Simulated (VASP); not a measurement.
GaSb (zinc blende): the formation energy from VASP (plane waves, PAW) at several levels of theory. The references are the elements' solids at the same level; no temperature or zero-point terms are added.    Spin-orbit coupling is left out.

```tsv
level	formation energy (eV/atom)	error against measurement (eV/atom)
LDA	-0.125	+0.09
PBE	-0.164	+0.06
PBEsol	-0.122	+0.10
```

Measured: -0.220 eV/atom at 298 K (as given by Yubo Zhang et al., npj Computational Materials (2018), doi:10.1038/s41524-018-0065-z).

The cell of the LDA run:

```xyz
2
Lattice="0.0000 3.0251 3.0251 3.0251 0.0000 3.0251 3.0251 3.0251 0.0000" Properties=species:S:1:pos:R:3 pbc="T T T"
Ga     0.0000     0.0000     0.0000
Sb     1.5125     1.5125     1.5125
```

Only levels that ran to the end are used. Left out are those held back, those with too coarse a band path, GW runs whose mesh misses a band edge, hybrids' fits of cells that aren't cubic and levels without matching references; a question may draw on a part of the rest.
